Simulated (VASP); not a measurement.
Y8Au7 (a cell with a defect): single point with PBE

Y8Au7 (a cell with a defect):

```
Au Y
1.0
     7.20373    0.00000    0.00000
     0.00000    7.20373    0.00000
     0.00000    0.00000    7.20373
Au Y
7 8
Direct
  0.00085 0.00059 0.99901
  0.99866 0.99956 0.49820
  0.99910 0.50029 0.99949
  0.00078 0.50157 0.49751
  0.50008 0.00019 0.49917
  0.49954 0.49998 0.99850
  0.50193 0.50043 0.49870
  0.25387 0.24599 0.24431
  0.25429 0.24605 0.75253
  0.25438 0.75430 0.24462
  0.25393 0.75462 0.75313
  0.74562 0.24629 0.24450
  0.74604 0.24636 0.75262
  0.74576 0.75436 0.24447
  0.74563 0.75454 0.75316
```

```
Program                : VASP 6.6.1
Task                   : single point
Functional             : PBE
Potentials or basis    : VASP PAW PBE potentials, release 64 (Au, Y_sv)
Cutoff                 : 520 eV
k mesh                 : 2 × 2 × 2
Occupations            : methfessel-paxton, width 0.15 eV
Spin                   : no spin polarisation
Dipole correction      : no
Further INCAR settings : LREAL = Auto; ALGO = Fast; EDIFF = 1e-06; NBANDS = 96
```

```json
{"Pressure": "-2.1 GPa", "Largest force": "0.018 eV/Å", "Band gap on the k mesh": "none (metal or under the smearing width)"}
```

Forces in eV/Å, atoms in the order of the input:
```
Au  -0.013 -0.004 -0.003
Au   0.009  0.005  0.001
Au   0.011 -0.001 -0.006
Au  -0.009 -0.009  0.012
Au   0.002  0.001 -0.003
Au   0.007  0.004  0.001
Au  -0.016  0.001 -0.001
Y    0.015 -0.008  0.001
Y   -0.001 -0.001  0.006
Y    0.007  0.014 -0.009
Y    0.008  0.002  0.003
Y   -0.008 -0.014 -0.008
Y   -0.002 -0.010  0.012
Y   -0.008  0.014 -0.009
Y   -0.003  0.007  0.003
```

Levels at points of the mesh, in eV from the Fermi level:
| k point | band 80 | band 81 | band 82 | band 83 | band 84 | band 85 | band 86 | band 87 |
| --- | --- | --- | --- | --- | --- | --- | --- | --- |
| (0.00, 0.00, 0.00) | -1.56 | -0.14 | -0.14 | -0.14 | 0.08 | 0.08 | 0.08 | 0.38 |
| (0.50, 0.00, 0.00) | -1.07 | -1.07 | -0.61 | -0.61 | 0.03 | 0.13 | 0.19 | 0.32 |
| (0.00, 0.50, 0.00) | -1.08 | -1.08 | -0.61 | -0.61 | 0.03 | 0.13 | 0.19 | 0.32 |
| (0.00, 0.00, 0.50) | -1.07 | -1.07 | -0.61 | -0.61 | 0.03 | 0.13 | 0.19 | 0.32 |
| (0.50, 0.50, 0.00) | -0.48 | -0.19 | -0.10 | -0.10 | 0.04 | 0.08 | 0.21 | 0.22 |
| (0.00, 0.50, 0.50) | -0.48 | -0.19 | -0.10 | -0.10 | 0.04 | 0.08 | 0.21 | 0.22 |
| (0.50, 0.00, 0.50) | -0.48 | -0.19 | -0.10 | -0.10 | 0.04 | 0.08 | 0.21 | 0.21 |
| (0.50, 0.50, 0.50) | 0.35 | 0.36 | 0.36 | 0.36 | 0.36 | 0.37 | 0.37 | 0.37 |

Wall time 9.3 min on 1 thread of Intel(R) Xeon(R) 6975P-C (Granite Rapids), with other jobs on the host, peak memory 0.49 GiB.

Caveat: the k mesh is coarse (spacing up to 0.44 Å⁻¹), so the values aren't converged. Spin-orbit coupling is left out, which matters for the levels of Au.
